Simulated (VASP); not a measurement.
# K8Ta9O24 (a cell with a defect) in VASP: settings compared

Aim: see how the results for K8Ta9O24 (a cell with a defect) move with the level of theory and the settings. Levels: PBEsol, r2SCAN. Tasks: single point.

Program: VASP 6.6.1. These are calculated values, not measurements. Logs are shortened: lines on timing, memory, paths and dates and some standing lists are left out, and cuts for length are marked.

### Step 1. The cell of the first run

The cell holds a defect, 41 atoms: a = 7.904 Å, b = 7.904 Å, c = 7.904 Å, α = 90.00°, β = 90.00°, γ = 90.00°.

### Step 2. Single point, PBEsol

Input file INCAR:

```
PREC     = Accurate       # precision mode
ENCUT    = 520            # plane-wave cutoff, eV
EDIFF    = 1E-6           # SCF threshold, eV
ISMEAR   = -1             # smearing method
SIGMA    = 0.01           # smearing width, eV
LREAL    = Auto         
LASPH    = T              # aspherical terms in the spheres
NELM     = 100            # most SCF steps
ALGO     = Normal         # electronic algorithm
ISIF     = 2              # what is computed and relaxed
LWAVE    = F              # write WAVECAR
LCHARG   = T              # write CHGCAR
GGA      = PS             # functional
LELF     = T              # ELF
LVHAR    = T            
NELECT   = 314.0        
NBANDS   = 184            # bands
```

Input file KPOINTS:

```
Automatic mesh
0
Gamma
  1 1 1
  0.25 0.25 0.25
```

Input file POSCAR:

```
K8Ta9O24
1.0
    7.9039561241      0.0000000000      0.0000000000
    0.0000000000      7.9039561241      0.0000000000
    0.0000000000      0.0000000000      7.9039561241
K Ta O
8 9 24
Direct
    0.2475589855      0.2477514862      0.3048614903
    0.2517940979      0.2528597122      0.6946115650
    0.2497430642      0.7496062226      0.2519594785
    0.2494916802      0.7508726802      0.7475080607
    0.7492285650      0.2503522464      0.2496920032
    0.7500280730      0.2501222652      0.7498019844
    0.7497127075      0.7500361780      0.2522100661
    0.7496473942      0.7505645727      0.7472530979
   -0.0131993330     -0.0159233122      0.0014283615
   -0.0032798370     -0.0030682407      0.5010962255
    0.0035299404      0.4992535456     -0.0002896326
   -0.0024506142      0.5020181236      0.4997622656
    0.4957520149      0.0012410111     -0.0002153222
    0.5016556415     -0.0015114209      0.4997424140
    0.5125066495      0.5164660387     -0.0020145040
    0.5024888455      0.5036105496      0.4983178618
    0.2495223120      0.2502249293     -0.0002710144
   -0.0052461650      0.2398739856      0.0033744727
   -0.0015437813     -0.0022950416      0.2515738901
    0.2394845425     -0.0195482568      0.0015343204
    0.0001051947      0.2487960515      0.5003552941
   -0.0014473793     -0.0000103761      0.7510496128
    0.2481714712     -0.0010986455      0.5011629838
   -0.0102965651      0.7438278696      0.0002228376
    0.0049870744      0.4957670313      0.2501023381
    0.2598186707      0.5199517816     -0.0019857792
   -0.0019129535      0.7489004420      0.5013100955
    0.0055035092      0.4948772539      0.7494487116
    0.2512014507      0.5017022550      0.4983079816
    0.5042779102      0.2606753222     -0.0038372799
    0.4938339194      0.0057045180      0.2500339477
    0.7437946456      0.0010422674      0.0010398240
    0.4992458634      0.2517986337      0.4991224009
    0.4942596494      0.0048412101      0.7493966652
    0.7482385739      0.0003380643      0.5004719792
    0.5095108624      0.7567247597     -0.0007375111
    0.5008821135      0.5006335314      0.2484600084
    0.7554139058      0.4994623973     -0.0015956990
    0.5012943407      0.7516803180      0.4981942059
    0.5008798003      0.5028779663      0.7479062607
    0.7511029029      0.5002672890      0.4990919567
```

Potentials or basis: VASP PAW PBE potentials, release 64 (K_sv, Ta_pv, O).

Started as:

```console
$ cat potpaw_PBE.64/K_sv/POTCAR potpaw_PBE.64/Ta_pv/POTCAR potpaw_PBE.64/O/POTCAR > POTCAR
$ mpirun -np 1 vasp_std > vasp.out
```

OUTCAR:

```text
PREC = Accurate
   ENCUT = 520
   EDIFF = 1E-6
   ISMEAR = -1
   LREAL = Auto
   LASPH = T
   NELM = 100
   ISIF = 2
   GGA = PS
   NELECT = 314.0

 ion  position               nearest neighbor table
   1  0.248  0.248  0.305-  17 2.41  21 2.49  23 2.51  33 2.51  29 2.52  31 2.76  25 2.78  19 2.82
                            37 2.86   2 3.08  10 3.20  14 3.21  12 3.21  16 3.24  13 3.67  11 3.67
   2  0.252  0.253  0.695-  17 2.41  33 2.49  29 2.51  21 2.51  23 2.52  28 2.76  34 2.78  40 2.82
                            22 2.86   1 3.08  16 3.20  12 3.21  14 3.21  10 3.24  11 3.67  13 3.67
   3  0.250  0.750  0.252-  20 2.69  26 2.71  29 2.76  39 2.78  23 2.79  25 2.79  19 2.79  37 2.80
                            31 2.80  27 2.80  24 2.86  36 2.86  16 3.40  12 3.41  14 3.42   9 3.42
   4  0.249  0.751  0.748-  26 2.69  20 2.71  23 2.76  27 2.78  29 2.79  34 2.79  40 2.79  22 2.79
                            28 2.80  39 2.80  36 2.86  24 2.87  10 3.40  14 3.41  12 3.42  15 3.42
   5  0.749  0.250  0.250-  18 2.75  32 2.78  37 2.79  30 2.79  41 2.79  33 2.79  31 2.80  38 2.80
                            35 2.80  25 2.80  21 2.80  19 2.81  16 3.42  14 3.42  12 3.42  10 3.43
   6  0.750  0.250  0.750-  30 2.75  38 2.78  18 2.79  22 2.79  35 2.79  21 2.79  28 2.80  32 2.80
                            41 2.80  34 2.80  33 2.80  40 2.81  10 3.42  12 3.42  14 3.42  16 3.43
   7  0.750  0.750  0.252-  24 2.75  36 2.76  39 2.76  19 2.77  41 2.78  27 2.78  37 2.78  35 2.79
                            32 2.81  38 2.82  25 2.85  31 2.86   9 3.30  15 3.31  16 3.38  10 3.39
   8  0.750  0.751  0.747-  36 2.75  24 2.76  27 2.76  40 2.77  35 2.78  39 2.78  22 2.79  41 2.79
                            38 2.81  32 2.82  34 2.85  28 2.86  15 3.30   9 3.31  10 3.38  16 3.39
   9  0.987  0.984  0.001-  24 1.90  32 1.93  19 1.98  22 1.99  20 2.00  18 2.02  17 2.96   7 3.30
                             8 3.31   3 3.42   4 3.43   5 3.44   6 3.45
  10  0.997  0.997  0.501-  27 1.96  35 1.96  19 1.97  22 1.98  23 1.99  21 1.99   1 3.20   2 3.24
                             8 3.38   7 3.39   4 3.40   6 3.42   3 3.42   5 3.43
  11  0.004  0.499  1.000-  24 1.94  38 1.96  28 1.98  25 1.98  26 2.03  18 2.05  17 2.77   3 3.42
                             4 3.42   6 3.43   5 3.44   7 3.45   8 3.46   2 3.67   1 3.67
  12  0.998  0.502  0.500-  41 1.95  27 1.95  25 1.97  28 1.98  21 2.00  29 2.00   2 3.21   1 3.21
                             7 3.39   8 3.39   3 3.41   4 3.42   6 3.42   5 3.42
  13  0.496  0.001  1.000-  36 1.94  32 1.96  31 1.98  34 1.98  20 2.03  30 2.05  17 2.77   4 3.42
                             3 3.42   5 3.43   6 3.44   8 3.45   7 3.46   1 3.67   2 3.67
  14  0.502  0.998  0.500-  35 1.95  39 1.95  34 1.97  31 1.98  33 2.00  23 2.00   1 3.21   2 3.21
                             8 3.39   7 3.40   4 3.41   3 3.42   5 3.42   6 3.42
  15  0.513  0.516  0.998-  36 1.90  38 1.92  40 1.98  37 1.99  26 2.00  30 2.02  17 2.96   8 3.30
                             7 3.31   4 3.42   3 3.43   6 3.44   5 3.45
  16  0.502  0.504  0.498-  39 1.96  41 1.97  40 1.97  37 1.98  29 1.99  33 1.99   2 3.20   1 3.24
                             7 3.38   8 3.39   3 3.40   5 3.42   4 3.42   6 3.43
  17  0.250  0.250  1.000-  30 2.02  18 2.02  26 2.13  20 2.13   2 2.41   1 2.41  11 2.77  13 2.77
                             9 2.96  15 2.96
  18  0.995  0.240  0.003-  17 2.02   9 2.02  11 2.05   5 2.75   6 2.79
  19  0.998  0.998  0.252-  10 1.97   9 1.98   7 2.77   3 2.79   5 2.81   1 2.82
  20  0.239  0.980  0.002-   9 2.00  13 2.03  17 2.13   3 2.69   4 2.71
  21  0.000  0.249  0.500-  10 1.99  12 2.00   1 2.49   2 2.51   6 2.79   5 2.80
  22  0.999  1.000  0.751-  10 1.98   9 1.99   8 2.79   6 2.79   4 2.79   2 2.86
  23  0.248  0.999  0.501-  10 1.99  14 2.00   1 2.51   2 2.52   4 2.76   3 2.79
  24  0.990  0.744  0.000-   9 1.90  11 1.94   7 2.75   8 2.76   3 2.86   4 2.87
  25  0.005  0.496  0.250-  12 1.97  11 1.98   1 2.78   3 2.79   5 2.80   7 2.85
  26  0.260  0.520  0.998-  15 2.00  11 2.03  17 2.13   4 2.69   3 2.71
  27  0.998  0.749  0.501-  12 1.95  10 1.96   8 2.76   7 2.78   4 2.78   3 2.80
  28  0.006  0.495  0.749-  12 1.98  11 1.98   2 2.76   4 2.80   6 2.80   8 2.86
  29  0.251  0.502  0.498-  16 1.99  12 2.00   2 2.51   1 2.52   3 2.76   4 2.79
  30  0.504  0.261  0.996-  17 2.02  15 2.02  13 2.05   6 2.75   5 2.79
  31  0.494  0.006  0.250-  14 1.98  13 1.98   1 2.76   5 2.80   3 2.80   7 2.86
  32  0.744  0.001  0.001-   9 1.93  13 1.96   5 2.78   6 2.80   7 2.81   8 2.82
  33  0.499  0.252  0.499-  16 1.99  14 2.00   2 2.49   1 2.51   5 2.79   6 2.80
  34  0.494  0.005  0.749-  14 1.97  13 1.98   2 2.78   4 2.79   6 2.80   8 2.85
  35  0.748  0.000  0.500-  14 1.95  10 1.96   8 2.78   7 2.79   6 2.79   5 2.80
  36  0.510  0.757  0.999-  15 1.90  13 1.94   8 2.75   7 2.76   4 2.86   3 2.86
  37  0.501  0.501  0.248-  16 1.98  15 1.99   7 2.78   5 2.79   3 2.80   1 2.86
  38  0.755  0.499  0.998-  15 1.92  11 1.96   6 2.78   5 2.80   8 2.81   7 2.82
  39  0.501  0.752  0.498-  14 1.95  16 1.96   7 2.76   8 2.78   3 2.78   4 2.80
  40  0.501  0.503  0.748-  16 1.97  15 1.98   8 2.77   4 2.79   6 2.81   2 2.82
  41  0.751  0.500  0.499-  12 1.95  16 1.97   7 2.78   8 2.79   5 2.79   6 2.80

  LATTYP: Found a simple cubic cell.
 ALAT       =     7.9039561241

  Lattice vectors:

 A1 = (   7.9039561241,   0.0000000000,   0.0000000000)
 A2 = (   0.0000000000,   7.9039561241,   0.0000000000)
 A3 = (   0.0000000000,   0.0000000000,   7.9039561241)

Analysis of symmetry for initial positions (statically):
[... 157 lines left out ...]

 Following reciprocal coordinates:
            Coordinates               Weight
  0.250000  0.250000  0.250000      2.000000
 -0.250000  0.250000  0.250000      2.000000
 -0.250000 -0.250000  0.250000      2.000000
  0.250000 -0.250000  0.250000      2.000000
   k-points           NKPTS =      4   k-points in BZ     NKDIM =      4   number of bands    NBANDS=    184
   number of dos      NEDOS =    301   number of ions     NIONS =     41
   total plane-waves  NPLWV = 216000
   dimension x,y,z NGX =    60 NGY =   60 NGZ =   60
   dimension x,y,z NGXF=   120 NGYF=  120 NGZF=  120
   ions per type =               8   9  24
   NGX,Y,Z   is equivalent  to a cutoff of  12.62, 12.62, 12.62 a.u.
   NGXF,Y,Z  is equivalent  to a cutoff of  25.24, 25.24, 25.24 a.u.
 SYSTEM =  unknown system
   PREC   = accura    normal or accurate (medium, high low for compatibility)
   ISTART =      0    job   : 0-new  1-cont  2-samecut
   ICHARG =      2    charge: 1-file 2-atom 10-const
   ISPIN  =      1    spin polarized calculation?
   LNONCOLLINEAR =      F non collinear calculations
   LSORBIT =      F    spin-orbit coupling
   LASPH  =      T    aspherical Exc in radial PAW
   ENCUT  =  520.0 eV  38.22 Ry    6.18 a.u.  14.70 14.70 14.70*2*pi/ulx,y,z
   NELM   =    100;   NELMIN=  2; NELMDL= -5     # of ELM steps
   EDIFF  = 0.1E-05   stopping-criterion for ELM
   LREAL  =      T    real-space projection
   EDIFFG = 0.1E-04   stopping-criterion for IOM
   NSW    =      0    number of steps for IOM
   IBRION =     -1    ionic relax: 0-MD 1-quasi-New 2-CG
   NFREE  =      0    steps in history (QN), initial steepest desc. (CG)
   ISIF   =      2    stress and relaxation
   ISYM   =      2    0-nonsym 1-usesym 2-fastsym
   POTIM  = 0.5000    time-step for ionic-motion
   TEBEG  =    0.0;   TEEND  =   0.0 temperature during run
   PSTRESS=    0.0 pullay stress
   NELECT =     314.0000    total number of electrons
   NUPDOWN=      -1.0000    fix difference up-down
   EMIN   =  10.00;   EMAX   =-10.00  energy-range for DOS
   EFERMI =   0.00;   METHOD = LEGACY
   ISMEAR =    -1;   SIGMA  =   0.01  broadening in eV -4-tet -1-fermi 0-gaus
   EFERMI_NEDOS =   21; number of points for ismear=-14 and -15
   IALGO  =     38    algorithm
   IMIX   =      4    mixing-type and parameters
     AMIX     =   0.40;   BMIX     =  1.00
     AMIX_MAG =   1.60;   BMIX_MAG =  1.00
  volume/ion in A,a.u.               =      12.04        81.27
  Fermi-wavevector in a.u.,A,eV,Ry     =   1.407798  2.660352 26.965303  1.981894
  Thomas-Fermi vector in A             =   2.530020
   LORBIT       =      0    0 simple, 1 ext, 2 COOP (PROOUT), +10 PAW based schemes
   GGA     = PS    functional components
   LHFCALC =     F    Hartree Fock is set to
   AEXX    =    0.0000 exact exchange contribution
   IVDW    =     0    specifies the selected vdW correction
   LEPSILON=     F    determine dielectric tensor
   LRPA    =     F    only Hartree local field effects (RPA)
 non-spin polarized calculation
  energy-cutoff  :      520.00
  volume of cell :      493.78
 maximum number of plane-waves:     13286
 NGX is ok and might be reduce to    60
   NGX = 29   NGY = 29   NGZ = 29

 number of electron     313.9999967 magnetization

 Free energy of the ion-electron system (eV)
  ---------------------------------------------------
  ext. energy  EPLUGINS =         0.00000000
  ---------------------------------------------------
  free energy    TOTEN  =      -352.57143106 eV

  energy without entropy =     -352.57141875  energy(sigma->0) =     -352.57142491

 E-fermi :   4.5738     XC(G=0): -11.4886

 val. band max:        4.4779907993   @ k =  -0.2500  -0.2500   0.2500
 cond. band min:       4.6664826606   @ k =  -0.2500  -0.2500   0.2500
 fundamental gap:      0.1884918613
 Fermi energy:         4.5737632139

 k-point     1 :       0.2500    0.2500    0.2500
  band No.  band energies     occupation
      1     -31.7298      2.00000
      2     -31.7219      2.00000
      3     -31.6592      2.00000
      4     -31.6527      2.00000
      5     -31.6295      2.00000
      6     -31.6279      2.00000
[... 677 lines left out ...]
    168       7.1777      0.00000
    169       7.1994      0.00000
 [bands above 169 left out]

------------------------ aborting loop because EDIFF is reached ----------------------------------------

  FORCE on cell =-STRESS in cart. coord.  units (eV):
  Direction    XX          YY          ZZ          XY          YZ          ZX
  --------------------------------------------------------------------------------------
  -------------------------------------------------------------------------------------
  Total       27.2230454     34.4658712     26.3670511      5.1658260     -0.4739866     -0.4552677
  in kB       88.3311179    111.8320487     85.5536574     16.7616509     -1.5379531     -1.4772154
  external PRESSURE =      95.2389413 kB  Pullay stress =       0.0000000 kB

 VOLUME and BASIS-vectors are now :
 -----------------------------------------------------------------------------
  energy-cutoff  :      520.00
  volume of cell :      493.78
      direct lattice vectors                 reciprocal lattice vectors
     7.903956124  0.000000000  0.000000000     0.126518921  0.000000000  0.000000000
     0.000000000  7.903956124  0.000000000     0.000000000  0.126518921  0.000000000
     0.000000000  0.000000000  7.903956124     0.000000000  0.000000000  0.126518921

 POSITION                                       TOTAL-FORCE (eV/Angst)
 -----------------------------------------------------------------------------------
      1.95670      1.95822      2.40961         0.034038      0.048930      0.089592
      1.99017      1.99859      5.49018        -0.033565     -0.049454     -0.092073
      1.97396      5.92485      1.99148        -0.002005      0.008474      0.010566
      1.97197      5.93486      5.90827         0.003141     -0.011161     -0.008008
      5.92187      1.97877      1.97355         0.005399     -0.000410      0.009717
      5.92819      1.97696      5.92640        -0.003195     -0.000661     -0.004612
[... 33 lines left out ...]
      3.95893      3.97473      5.91142        -0.019076     -0.031494      0.021999
      5.93668      3.95409      3.94480        -0.008549     -0.002135     -0.003223
 -----------------------------------------------------------------------------------
    total drift:                               -0.009410     -0.007632      0.014588

  FREE ENERGIE OF THE ION-ELECTRON SYSTEM (eV)
  ---------------------------------------------------
  free  energy   TOTEN  =      -352.5714310619 eV

  energy  without entropy=     -352.5714187492  energy(sigma->0) =     -352.57142491
```

It took 7 min on 1 thread of Intel Xeon 6975P-C (Granite Rapids), shared host; peak memory 0.62 GiB.

What came out:

```
Free energy   : -352.5714 eV
Largest force : 0.423 eV/Å
```

Forces in eV/Å, atoms in the order of the input:
```
K    0.034  0.049  0.090
K   -0.034 -0.049 -0.092
K   -0.002  0.008  0.011
K    0.003 -0.011 -0.008
K    0.005  0.000  0.010
K   -0.003 -0.001 -0.005
K   -0.006  0.000 -0.001
K    0.003 -0.003  0.005
Ta   0.202  0.241 -0.038
Ta   0.015  0.021  0.062
Ta   0.158 -0.192  0.029
Ta   0.027 -0.020 -0.014
Ta  -0.163  0.196 -0.028
Ta  -0.024  0.026  0.013
Ta  -0.204 -0.241  0.042
Ta  -0.002 -0.019 -0.057
Ta  -0.001  0.001 -0.001
O   -0.386  0.160 -0.058
O    0.018  0.033 -0.022
O    0.152 -0.267 -0.022
O   -0.082 -0.013  0.000
O    0.019  0.014 -0.002
O   -0.007 -0.079 -0.011
O   -0.064 -0.086 -0.012
O    0.011  0.001 -0.033
O   -0.153  0.271  0.022
O   -0.004  0.002  0.000
O    0.004 -0.021  0.030
O   -0.002  0.078  0.009
O    0.389 -0.158  0.056
O   -0.006  0.020 -0.028
O   -0.058 -0.030 -0.009
O    0.081  0.009 -0.001
O   -0.009 -0.004  0.032
O    0.003  0.005  0.000
O    0.065  0.075  0.011
O   -0.024 -0.012 -0.006
O    0.068  0.031  0.007
O    0.003 -0.002  0.000
O   -0.019 -0.031  0.022
O   -0.009 -0.002 -0.003
```

Caveat: the k points lie up to 0.79 Å⁻¹ apart; the cell carries a net charge on a neutralising background, which shifts energy and pressure; the cell is charged against a uniform background, so pressure and absolute levels hang on convention; the PAW data sets were made with another functional, which shifts forces and pressure a little; spin-orbit coupling is left out, which moves the levels of the heavy elements.

### Step 3. Single point, r2SCAN

POSCAR is that of step 2.

Input file INCAR.step1:

```
PREC = Accurate
ENCUT = 520
ISMEAR = -1
SIGMA = 0.01
LREAL = Auto
LASPH = T
NELM = 80
NELECT = 314.0
NBANDS = 184
GGA = PE
ALGO = Normal
EDIFF = 1E-4
LWAVE = T
LCHARG = F
```

Input file INCAR.step2:

```
PREC = Accurate
ENCUT = 520
EDIFF = 1E-6
ISMEAR = -1
SIGMA = 0.01
LREAL = Auto
LASPH = T
NELM = 80
ALGO = Normal
ISIF = 2
LWAVE = F
LCHARG = T
METAGGA = R2SCAN
LMIXTAU = T
LELF = T
LVHAR = T
NELECT = 314.0
NBANDS = 184
ISTART = 1
```

KPOINTS is that of step 2.

Potentials or basis: VASP PAW PBE potentials, release 64 (K_sv, Ta_pv, O).

Started as:

```console
$ cat potpaw_PBE.64/K_sv/POTCAR potpaw_PBE.64/Ta_pv/POTCAR potpaw_PBE.64/O/POTCAR > POTCAR
$ cp INCAR.step1 INCAR
$ mpirun -np 1 vasp_std > vasp.out
$ cp INCAR.step2 INCAR
$ mpirun -np 1 vasp_std > vasp.out
```

Wall time 16 min (1 thread of Intel Xeon 6975P-C (Granite Rapids), shared host); peak memory 0.69 GiB.

Results (log left out):

```
Free energy   : -741.6490 eV
Largest force : 0.620 eV/Å
```

Forces in eV/Å, atoms in the order of the input:
```
K    0.044  0.056  0.086
K   -0.043 -0.056 -0.087
K   -0.003  0.010  0.000
K    0.005 -0.016  0.004
K    0.009 -0.001 -0.005
K   -0.005 -0.002  0.013
K   -0.008  0.001 -0.009
K    0.002 -0.004  0.015
Ta   0.140  0.194 -0.038
Ta  -0.016 -0.002  0.062
Ta   0.217 -0.288  0.028
Ta  -0.015  0.014 -0.016
Ta  -0.220  0.290 -0.027
Ta   0.015 -0.008  0.014
Ta  -0.142 -0.194  0.041
Ta   0.028  0.003 -0.058
Ta  -0.003  0.003  0.001
O   -0.613  0.063 -0.066
O    0.021  0.036  0.005
O    0.031 -0.472 -0.023
O   -0.145 -0.026  0.001
O    0.024  0.017 -0.026
O   -0.025 -0.132 -0.010
O   -0.072 -0.018 -0.013
O   -0.006  0.013  0.019
O   -0.030  0.477  0.023
O   -0.013  0.000 -0.001
O   -0.014 -0.009 -0.021
O    0.017  0.132  0.008
O    0.614 -0.061  0.063
O    0.012  0.008  0.021
O    0.014 -0.038 -0.011
O    0.144  0.022 -0.002
O    0.008 -0.016 -0.021
O    0.005 -0.005 -0.001
O    0.073  0.008  0.011
O   -0.028 -0.015  0.018
O   -0.006  0.040  0.009
O    0.012  0.001  0.000
O   -0.021 -0.034 -0.005
O   -0.009  0.009 -0.003
```

Levels at points of the mesh, in eV from the Fermi level:
| k point | band 154 | band 155 | band 156 | band 157 | band 158 | band 159 | band 160 | band 161 |
| --- | --- | --- | --- | --- | --- | --- | --- | --- |
| (0.25, 0.25, 0.25) | -3.08 | -3.08 | -0.91 | -0.24 | 0.24 | 0.60 | 0.80 | 0.90 |

Caveat: the k points lie up to 0.79 Å⁻¹ apart; the cell carries a net charge on a neutralising background, which shifts energy and pressure; the cell is charged against a uniform background, so pressure and absolute levels hang on convention; the PAW data sets were made with another functional, which shifts forces and pressure a little; spin-orbit coupling is left out, which moves the levels of the heavy elements.
